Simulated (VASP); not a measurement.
# Band-edge properties of MgO (P-6m2), part 7 of 7

Wanted: where the band edges of MgO lie, how heavy the carriers are and how strain moves the gap. The start is a computed cell from the Materials Project.

VASP 6.6.1, plane waves and PAW; the level of theory is named at each step.

So far, least gap on mesh and path (eV): step 3 (bands on a dense mesh) 2.92; step 6 (bands on the mesh of the strain series) 2.92; step 8 (bands of the strained cell, strain hydrostatic -0.5 %) 3.03; step 10 (bands of the strained cell, strain hydrostatic 0.5 %) 2.81; step 20 (bands of the strained cell) 2.93.

**22. Bands of the strained cell**

Level of this step: PBEsol; plane waves and PAW (Mg, O) (VASP).

File INCAR:

```
SYSTEM = MgO
PREC = Accurate
ENCUT = 520
EDIFF = 1E-06
NELM = 100
ISMEAR = 0
SIGMA = 0.02
LREAL = .FALSE.
ALGO = Normal
GGA = PS
NBANDS = 16
LORBIT = 11
LWAVE = .FALSE.
LCHARG = .FALSE.
KPAR = 4
ISIF = 2
```

File POSCAR:

```
MgO
1.0
    2.9380209520      0.0000000000      0.0000000000
   -1.4690104760      2.5444007810      0.0000000000
    0.0000000000      0.0000000000      2.6930784000
Mg O
1 1
Direct
    0.0000000000      0.0000000000      0.0000000000
    0.3333333330      0.6666666670      0.5000000000
```

File KPOINTS:

```
Automatic mesh
0
Gamma
10 10 10
0 0 0
```

File KPOINTS_OPT:

```
Line mode
16
Line-mode
Reciprocal
  0.00000000   0.00000000   0.00000000 GAMMA
  0.50000000   0.00000000   0.00000000 M

  0.50000000   0.00000000   0.00000000 M
  0.33333333   0.33333333   0.00000000 K

  0.33333333   0.33333333   0.00000000 K
  0.00000000   0.00000000   0.00000000 GAMMA

  0.00000000   0.00000000   0.00000000 GAMMA
  0.00000000   0.00000000   0.50000000 A

  0.00000000   0.00000000   0.50000000 A
  0.50000000   0.00000000   0.50000000 L

  0.50000000   0.00000000   0.50000000 L
  0.33333333   0.33333333   0.50000000 H

  0.33333333   0.33333333   0.50000000 H
  0.00000000   0.00000000   0.50000000 A

  0.50000000   0.00000000   0.50000000 L
  0.50000000   0.00000000   0.00000000 M

  0.33333333   0.33333333   0.00000000 K
  0.33333333   0.33333333   0.50000000 H
```

Potentials, in the order of the species: Mg and O (PBE family, release 64).

Started as:

```console
mpirun -np 4 vasp_std
```

What it wrote:

```text
[... set-up lines as in an earlier step ...]
 entering main loop
       N       E                     dE             d eps       ncg     rms          rms(c)
DAV:   1     0.159731339725E+02    0.15973E+02   -0.41818E+03  3008   0.439E+02
DAV:   2    -0.127980334003E+02   -0.28771E+02   -0.28062E+02  3672   0.115E+02
DAV:   3    -0.133756668935E+02   -0.57763E+00   -0.57742E+00  3320   0.129E+01
DAV:   4    -0.133770090176E+02   -0.13421E-02   -0.13421E-02  3584   0.704E-01
[...]
DAV:  10    -0.118130562807E+02    0.20820E-03   -0.58158E-04  3232   0.148E-01    0.128E-02
DAV:  11    -0.118130567744E+02   -0.49369E-06   -0.17296E-05  3360   0.183E-02    0.331E-03
DAV:  12    -0.118130576389E+02   -0.86458E-06   -0.36925E-07  2360   0.367E-03
   1 F= -.11813058E+02 E0= -.11813058E+02  d E =-.434632E-27
 Start KPOINTS_OPT (optional k-point list driver)
k-point batch [1-84\144]
       N       E                     dE             ncg
DAV:   1     0.796616527541E+03   -0.18347E+05     2968
DAV:   2    -0.151147208308E+04   -0.23081E+04     3632
DAV:   3    -0.156384601052E+04   -0.52374E+02     3272
DAV:   4    -0.156396542626E+04   -0.11942E+00     3552
DAV:   5    -0.156396582519E+04   -0.39893E-03     3280
DAV:   6    -0.156396582686E+04   -0.16701E-05     3464
DAV:   7    -0.156396582688E+04   -0.18018E-07     2552
k-point batch [85-144\144]
       N       E                     dE             ncg
DAV:   1     0.848137932975E+04   -0.22603E+05     2112
DAV:   2     0.688168154178E+04   -0.15997E+04     2664
DAV:   3     0.685069733573E+04   -0.30984E+02     2400
DAV:   4     0.685062610353E+04   -0.71232E-01     2512
DAV:   5     0.685062587273E+04   -0.23079E-03     2360
DAV:   6     0.685062587186E+04   -0.87030E-06     2368
```

Wall time 4.6 s (4 MPI ranks of Intel Xeon 6975P-C (Granite Rapids), shared host); peak memory 0.65 GiB; 15 s of CPU time.

OUTCAR, selected parts (step 22):

```text
  Total       -0.5145382     -0.5145382     -0.8965689     -0.0000000     -0.0000000      0.0000000
  in kB      -40.9485741    -40.9485741    -71.3517896     -0.0000000     -0.0000000      0.0000000
  external PRESSURE =     -51.0829793 kB  Pullay stress =       0.0000000 kB

 POSITION                                       TOTAL-FORCE (eV/Angst)
 -----------------------------------------------------------------------------------
      0.00000      0.00000      0.00000         0.000000      0.000000      0.000000
     -0.00000      1.69627      1.34654        -0.000000      0.000000      0.000000
 -----------------------------------------------------------------------------------
    total drift:                                0.000002     -0.000001     -0.000000

  FREE ENERGIE OF THE ION-ELECTRON SYSTEM (eV)
  ---------------------------------------------------
  free  energy   TOTEN  =       -11.8130576389 eV

  energy  without entropy=      -11.8130576389  energy(sigma->0) =      -11.81305764

[... 2 parts as in an earlier step ...]

[... 1 further part left out ...]
[key lines of the parts left out:]
E-fermi :   3.2511
```

The run ends at a pressure of -5.11 GPa.

**23. Deformation of the gap**

This step: gap under strain, PBEsol; plane waves and PAW (VASP 6.6.1).

The slopes are differences of the gaps above.

Derived from the runs above.

Where slopes are missing, an edge lies between the mesh points, and the path need not meet all the copies that this strain parts, so a lower one can be missed; linear strain along the axis, or along all three, without spin-orbit coupling; gaps are the least on mesh and path; a direction without two finished runs is left out; the two slopes differ by curvature, or where strain splits an edge or moves it to another point. Gap under strain:

```
     strain  gap at -0.5 % (eV)  gap unstrained (eV)  gap at +0.5 % (eV)  slope under compression (eV per unit strain)  slope under tension (eV per unit strain)
hydrostatic               3.032                 2.92               2.811                                        -22.34                                     -21.8
    along x                2.97                 2.92                2.87                                             -                                         -
    along y                2.97                 2.92                2.87                                             -                                         -
    along z               2.929                 2.92               2.909                                         -1.84                                      -2.2
```

**24. Orbitals for bands with HSE06**

This step: PBE; plane waves and PAW (Mg, O) (VASP 6.6.1).

The hybrid starts from PBE orbitals, which saves many expensive cycles.

File INCAR:

```
SYSTEM = MgO
PREC = Accurate
ENCUT = 520
EDIFF = 1E-05
NELM = 100
ISMEAR = 0
SIGMA = 0.02
LREAL = .FALSE.
ALGO = Normal
GGA = PE
NBANDS = 10
LORBIT = 11
LWAVE = .TRUE.
LCHARG = .FALSE.
KPAR = 4
```

Changes to POSCAR since step 22:

```diff
@@ -4,3 +4,3 @@
    -1.4690104760      2.5444007810      0.0000000000
-    0.0000000000      0.0000000000      2.6930784000
+    0.0000000000      0.0000000000      2.6796800000
 Mg O
```

File KPOINTS:

```
Automatic mesh
0
Gamma
6 6 6
0 0 0
```

Started as:

```console
mpirun -np 4 vasp_std
```

What it wrote:

```text
[banner, memory and clock lines left out]
running    4 mpi-ranks, on    1 nodes
 distrk:  each k-point on    1 cores,    4 groups
 distr:  one band on    1 cores,    1 groups

 POSCAR found type information on POSCAR MgO
 POSCAR found :  2 types and       2 ions
 LDA part: xc-table for (Slater+PW92), standard interpolation
 POSCAR, INCAR and KPOINTS ok, starting setup
 FFT: planning ... GRIDC
 FFT: planning ... GRID_SOFT
 FFT: planning ... GRID
 WAVECAR not read
 entering main loop
       N       E                     dE             d eps       ncg     rms          rms(c)
DAV:   1     0.150704508228E+02    0.15070E+02   -0.45323E+03   640   0.702E+02
DAV:   2    -0.123926266361E+02   -0.27463E+02   -0.26137E+02   622   0.139E+02
DAV:   3    -0.129836859859E+02   -0.59106E+00   -0.59065E+00   660   0.190E+01
DAV:   4    -0.129850420292E+02   -0.13560E-02   -0.13560E-02   630   0.107E+00
DAV:   5    -0.129850465863E+02   -0.45571E-05   -0.45571E-05   678   0.598E-02    0.737E+00
DAV:   6    -0.112800282846E+02    0.17050E+01   -0.10212E+01   568   0.185E+01    0.242E+00
DAV:   7    -0.112467711746E+02    0.33257E-01   -0.79120E-02   594   0.260E+00    0.138E+00
DAV:   8    -0.112294853874E+02    0.17286E-01   -0.36816E-02   570   0.225E+00    0.251E-01
DAV:   9    -0.112292414322E+02    0.24396E-03   -0.22748E-04   636   0.121E-01    0.189E-01
DAV:  10    -0.112291789295E+02    0.62503E-04   -0.79453E-04   584   0.230E-01    0.119E-02
DAV:  11    -0.112291793608E+02   -0.43124E-06   -0.96425E-06   404   0.238E-02
   1 F= -.11229179E+02 E0= -.11229179E+02  d E =-.679434E-24
 writing wavefunctions
```

It took 1.4 s on 4 MPI ranks; peak memory 0.51 GiB.

OUTCAR, selected parts (step 24):

```text
   k-points           NKPTS =     28   k-points in BZ     NKDIM =     28   number of bands    NBANDS=     10

   NELECT =       8.0000    total number of electrons

 E-fermi :   3.4425

 k-point     1 :       0.0000    0.0000    0.0000
  band No.  band energies     occupation
      1     -14.1276      2.00000
      2       2.7029      2.00000
      3       2.7029      2.00000
      4       2.9044      2.00000
      5       6.3027      0.00000
      6      15.1726      0.00000
      7      18.8682      0.00000
      8      18.8682      0.00000
      9      23.1310      0.00000
    ...

  Total       -0.0774285     -0.0774285     -0.0863755      0.0000000     -0.0000000      0.0000000
  in kB       -6.1928157     -6.1928157     -6.9084070      0.0000000     -0.0000000      0.0000000
  external PRESSURE =      -6.4313461 kB  Pullay stress =       0.0000000 kB

 POSITION                                       TOTAL-FORCE (eV/Angst)
 -----------------------------------------------------------------------------------
      0.00000      0.00000      0.00000         0.000000     -0.000000      0.000000
     -0.00000      1.69627      1.33984        -0.000000      0.000000      0.000000
 -----------------------------------------------------------------------------------
    total drift:                                0.000002     -0.000001     -0.000000

  FREE ENERGIE OF THE ION-ELECTRON SYSTEM (eV)
  ---------------------------------------------------
  free  energy   TOTEN  =       -11.2291793608 eV

  energy  without entropy=      -11.2291793608  energy(sigma->0) =      -11.22917936

[... 6 parts as in an earlier step ...]

[... 10 further parts left out ...]
```

A gap read on the k-mesh alone can miss the band edges.

This step gave:

```yaml
scf_cycles: 11
bands: 10
irreducible_k_points: 28
free_energy_toten: -11.23 eV
fermi_energy: 3.442 eV
pressure: -0.6431 GPa
gap_on_the_k_mesh: 2.996 eV
least_direct_gap_on_the_k_mesh: 3.398 eV
```

At this level the gap is 3.00 eV on the k-mesh of the self-consistent run, which can miss the band edges.

**25. Bands with HSE06**

This step: HSE06; plane waves and PAW (Mg, O) (VASP 6.6.1).

A quarter of screened exact exchange corrects much of the semilocal gap error; its cost forces a coarser mesh.

File INCAR:

```
SYSTEM = MgO
PREC = Accurate
ENCUT = 520
EDIFF = 1E-06
NELM = 100
ISMEAR = 0
SIGMA = 0.02
LREAL = .FALSE.
ALGO = Normal
LHFCALC = .TRUE.
AEXX = 0.25
GGA = PE
HFSCREEN = 0.2
LASPH = .TRUE.
NBANDS = 10
PRECFOCK = Fast
LORBIT = 11
LWAVE = .FALSE.
LCHARG = .FALSE.
KPAR = 4
ISIF = 2
```

POSCAR is that of step 24.

KPOINTS is that of step 24.

Changes to KPOINTS_OPT since step 22:

```diff
@@ -1,3 +1,3 @@
 Line mode
-16
+8
 Line-mode
```

The run starts from files that an earlier step left in the folder.

Started as:

```console
mpirun -np 4 vasp_std
```

What it wrote:

```text
[banner, memory and clock lines left out]
running    4 mpi-ranks, on    1 nodes
 distrk:  each k-point on    1 cores,    4 groups
 distr:  one band on    1 cores,    1 groups

 POSCAR found type information on POSCAR MgO
 POSCAR found :  2 types and       2 ions
 LDA part: xc-table for (Slater+PW92), standard interpolation
 found WAVECAR, reading the header
 POSCAR, INCAR and KPOINTS ok, starting setup
 FFT: planning ... GRIDC
 FFT: planning ... GRID_SOFT
 FFT: planning ... GRID
 reading WAVECAR
 the WAVECAR file was read successfully
 initial charge from wavefunction
 entering main loop
       N       E                     dE             d eps       ncg     rms          rms(c)
DAV:   1    -0.134832286282E+02   -0.13483E+02   -0.38492E-01   560   0.411E+00    0.311E-01
DAV:   2    -0.134843316280E+02   -0.11030E-02   -0.35830E-03   624   0.510E-01    0.219E-01
DAV:   3    -0.134836315681E+02    0.70006E-03   -0.86586E-04   602   0.168E-01    0.145E-01
DAV:   4    -0.134834173045E+02    0.21426E-03   -0.88281E-05   594   0.858E-02    0.880E-02
DAV:   5    -0.134833371209E+02    0.80184E-04   -0.34802E-05   592   0.678E-02    0.486E-02
DAV:   6    -0.134833115476E+02    0.25573E-04   -0.11104E-05   594   0.376E-02    0.275E-02
DAV:   7    -0.134833030215E+02    0.85261E-05   -0.38180E-06   594   0.197E-02    0.163E-02
DAV:   8    -0.134833002985E+02    0.27230E-05   -0.15174E-06   576   0.122E-02    0.976E-03
DAV:   9    -0.134832994607E+02    0.83782E-06   -0.49122E-07   292   0.751E-03
   1 F= -.13483299E+02 E0= -.13483299E+02  d E =-.275118E-39
 Start KPOINTS_OPT (optional k-point list driver)
k-point batch [1-28\72]
       N       E                     dE             ncg
DAV:   1     0.684829886315E+02   -0.52384E+04      616
DAV:   2    -0.813456888658E+03   -0.88194E+03      646
DAV:   3    -0.839722597368E+03   -0.26266E+02      690
DAV:   4    -0.839919637046E+03   -0.19704E+00      718
DAV:   5    -0.839920056378E+03   -0.41933E-03      746
DAV:   6    -0.839920057645E+03   -0.12666E-05      754
DAV:   7    -0.839920057651E+03   -0.56431E-08      674
[...]
k-point batch [57-72\72]
       N       E                     dE             ncg
DAV:   1     0.477784478195E+04   -0.62512E+04      368
DAV:   2     0.431685424213E+04   -0.46099E+03      364
DAV:   3     0.430463929443E+04   -0.12215E+02      368
DAV:   4     0.430454439853E+04   -0.94896E-01      388
DAV:   5     0.430454414975E+04   -0.24877E-03      394
DAV:   6     0.430454414896E+04   -0.79130E-06      378
```

Run time: 1.9 min. Hardware: 4 MPI ranks; peak memory 1 GiB; 6.9 min of CPU time.

Parts of OUTCAR (step 25):

```text
   k-points           NKPTS =     28   k-points in BZ     NKDIM =    216   number of bands    NBANDS=     10

   NELECT =       8.0000    total number of electrons

  exchange ACFDT corr.  =         0.00000000  see jH, gK, PRB 81, 115126

 E-fermi :   2.2981

 k-point     1 :       0.0000    0.0000    0.0000
  band No.  band energies     occupation
      1     -16.9007      2.00000
      2       1.4838      2.00000
      3       1.4838      2.00000
      4       1.6871      2.00000
      5       6.6894      0.00000
      6      15.8168      0.00000
      7      19.6196      0.00000
      8      19.6196      0.00000
      9      23.9344      0.00000
    ...

  Total       -0.6957122     -0.6957122     -0.8747189      0.0000000      0.0000000      0.0000000
  in kB      -55.6438123    -55.6438123    -69.9609601      0.0000000      0.0000000      0.0000000
  external PRESSURE =     -60.4161949 kB  Pullay stress =       0.0000000 kB

 POSITION                                       TOTAL-FORCE (eV/Angst)
 -----------------------------------------------------------------------------------
      0.00000      0.00000      0.00000         0.000000      0.000000      0.000000
     -0.00000      1.69627      1.33984         0.000000      0.000000      0.000000
 -----------------------------------------------------------------------------------
    total drift:                                0.000001     -0.000000      0.000000

  FREE ENERGIE OF THE ION-ELECTRON SYSTEM (eV)
  ---------------------------------------------------
  free  energy   TOTEN  =       -13.4832994607 eV

  energy  without entropy=      -13.4832994607  energy(sigma->0) =      -13.48329946

[... 7 parts as in an earlier step ...]

[... 9 further parts left out ...]
```

This step gave:

- SCF cycles: 9
- free energy (TOTEN): -13.48 eV
- Fermi energy: 2.298 eV
- pressure: -6.042 GPa
- least gap on mesh and path: 4.572 eV
- least direct gap on mesh and path: 5.002 eV

Electronic bands along the path, in eV, zero at the valence-band top; v1 is the highest filled band, c1 the lowest empty one:

```
          point     v3     v2     v1     c1     c2
              Γ  -0.63  -0.63  -0.43   4.57  13.70
0.57 of the way  -3.76  -1.13  -0.20   7.41  12.63
              M  -5.20  -1.42  -0.05   8.29  12.64
0.43 of the way  -4.94  -2.17  -0.03   9.10  12.67
              K  -3.93  -3.89   0.00  10.30  13.40
0.57 of the way  -3.15  -1.24  -0.25   7.13  12.96
              Γ  -0.63  -0.63  -0.43   4.57  13.70
0.57 of the way  -4.03  -0.31  -0.31   7.44  13.35
              A  -5.69  -0.09  -0.09  10.09  10.97
0.43 of the way  -5.10  -1.65  -0.42   9.58  11.96
              L  -4.00  -3.61  -0.89   7.46  13.27
0.43 of the way  -3.93  -3.42  -1.40   7.66  14.07
              H  -3.79  -2.69  -2.64   8.00  12.34
0.43 of the way  -4.49  -2.59  -1.07   8.54  13.74
              A  -5.69  -0.09  -0.09  10.09  10.97
      jump to L  -4.00  -3.61  -0.89   7.46  13.27
0.43 of the way  -4.31  -2.66  -1.10   8.54  11.97
              M  -5.20  -1.42  -0.05   8.29  12.64
      jump to K  -3.93  -3.89   0.00  10.30  13.40
0.43 of the way  -3.49  -3.46  -1.67   9.60  13.40
              H  -3.79  -2.69  -2.64   8.00  12.34
```

Of the projections kept (Mg, O), the largest for each band there; the rest of the weight can lie on other orbitals:

```
point      v3      v2      v1       c1       c2
    Γ  O 0.96  O 0.96  O 0.96  Mg 0.53  Mg 0.99
    M  O 0.80  O 0.95  O 0.98  Mg 0.67   O 0.58
    K  O 0.81  O 0.89  O 0.98   O 0.71   O 0.52
    Γ  O 0.96  O 0.96  O 0.96  Mg 0.53  Mg 0.99
    A  O 0.77  O 0.99  O 0.99  Mg 0.56   O 0.67
    L  O 0.88  O 0.90  O 0.97  Mg 0.98  Mg 0.79
```

The electronic bands as a text plot (rows in eV, shown from -5.7 to 10.6 only):

```
   10.2 |         +++            +++             ++++      ++
    9.6 |            +          +   +           +            +
    8.9 |        +                   +         +      +++     ++
    8.2 |    ++++     ++              +    ++++          ++     +
    7.5 |   +                  +       ++++          +
    6.8 |  +            +     +
    6.2 |                +
    5.5 | +                  +
    4.8 |+                +++
    4.1 |
    3.5 |
    2.8 |
    2.1 |
    1.4 |
    0.7 |
    0.1 |   *************       ****               **     **
   -0.6 |***             *******  *******       **** *   *  *
   -1.3 |* ******       * *              *    ** **   *****
   -2.0 | *      *    ** *   *      *     ** *  *      *     *
   -2.6 |  *         *        *      *      * **      *       ***
   -3.3 |         * *   *             ****** *               ****
   -4.0 |   *      *  **       *       ********      **    **
   -4.7 |    *   ** **               **        **      **
   -5.4 |     ***               *****            ****    **
         Γ     M   K       Γ     A      L   H      A|L   M|K    H
```

At this level the gap is 4.57 eV.

On this path the gap is indirect, 4.57 eV, with the valence top at K and the conduction bottom at Γ. The least direct gap is 5.00 eV.

**26. What came out**

```
gap, PBEsol                                     : 2.92 eV
gap, HSE06 without spin-orbit coupling          : 4.57 eV
electron masses, over the table's valid entries : 0.28 to 0.30 electron masses
hole masses, over the table's valid entries     : 0.46 to 12 electron masses
mean electronic dielectric constant             : 3.44
```

In this P-6m2 structure the PBEsol gap is 2.92 eV and indirect; the smallest direct gap is 3.33 eV. HSE06, on a coarser mesh, gives 4.57 eV, 1.65 eV more. The masses of the two step lengths differ by up to 1 %, so the edges with valid masses are near parabolic there; other directions were not tested. Stretching all axes by 0.5 % moves the gap by -109 meV. Where a small direct gap sets a mass, a semilocal functional that makes the gap too small makes the mass too light; phonons, excitons and temperature are left out.

[Lines on the potential files, build, host, timing and source positions are cut from VASP's logs without a mark.]

[Logs are printed without paths, hosts, clocks, repeated set-up lines and the standing remarks that a program may print on its own settings, such as how far it seeks lower states.]

[Hosts, paths, dates, database ids (printed as entryN), source tags and the programs' standing remarks are cut or masked in the printed files.]

[In band tables of VASP the shares of atoms and orbitals are scaled to a sum of 1 inside the atoms' spheres.]

[Gaps and slopes under strain along one axis are those of the sampled path and mesh points; where strain splits equal valleys, another of them can be the edge.]
